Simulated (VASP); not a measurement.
Runs of VASP 6.6.1 on CuSe2. The cell holds a slab with vacuum, 9 atoms: a = 3.747 Å, b = 5.023 Å, c = 22.622 Å, α = 90.00°, β = 90.00°, γ = 90.00°. 

| task | level | cell | smearing | atoms held fixed (from 0) | gap on the mesh (eV) | largest force (eV/Å) | work function (eV) |
| --- | --- | --- | --- | --- | --- | --- | --- |
| work function | PBEsol+D3 | the (0 1 0) slab of CuSe2, cut from the database cell, not relaxed | gaussian 0.05 eV | - | none | 0.87 | 4.94 |
| work function | PBE | the (0 1 0) slab of CuSe2, cut from the database cell, not relaxed | gaussian 0.05 eV | - | none | 0.95 | (a) |
| single point | PBE | the (0 1 0) slab of CuSe2, cut from the database cell, not relaxed | fermi-dirac 0.05 eV | - | none | 0.95 | - |
| relaxation of the atoms | PBE+D4 | atoms relaxed from: the (0 1 0) slab of CuSe2, cut from the database cell, not relaxed | gaussian 0.05 eV | [0, 6, 1, 2] | none | - | - |

Alike in all rows: potentials or basis VASP PAW PBE potentials, release 64 (Se, Cu); no spin polarisation; k mesh 7 × 6 × 1; cutoff (eV) 520.

Question: Estimate the missing entries.

Answer: (a) 4.88.

Caveats: the run has no spin polarisation; the PAW data sets were made with another functional, which shifts forces and pressure a little (some runs).

A k mesh can miss the band edges, and the runs leave out spin-orbit coupling on Se.

A gap of «none» marks a metal or a gap under the smearing width.

Timing: 4 timed runs behind this took 5 to 30 min of wall time each, on one MPI rank of Intel Xeon 6975P-C (Granite Rapids). Of these: PBE single point, 5.3 min; PBE+D4 relaxation, 30 min. Launch command: `mpirun -np 1 vasp_std > vasp.out`. Each time covers all that its run computed. The hosts were shared with other jobs, which can slow a run.
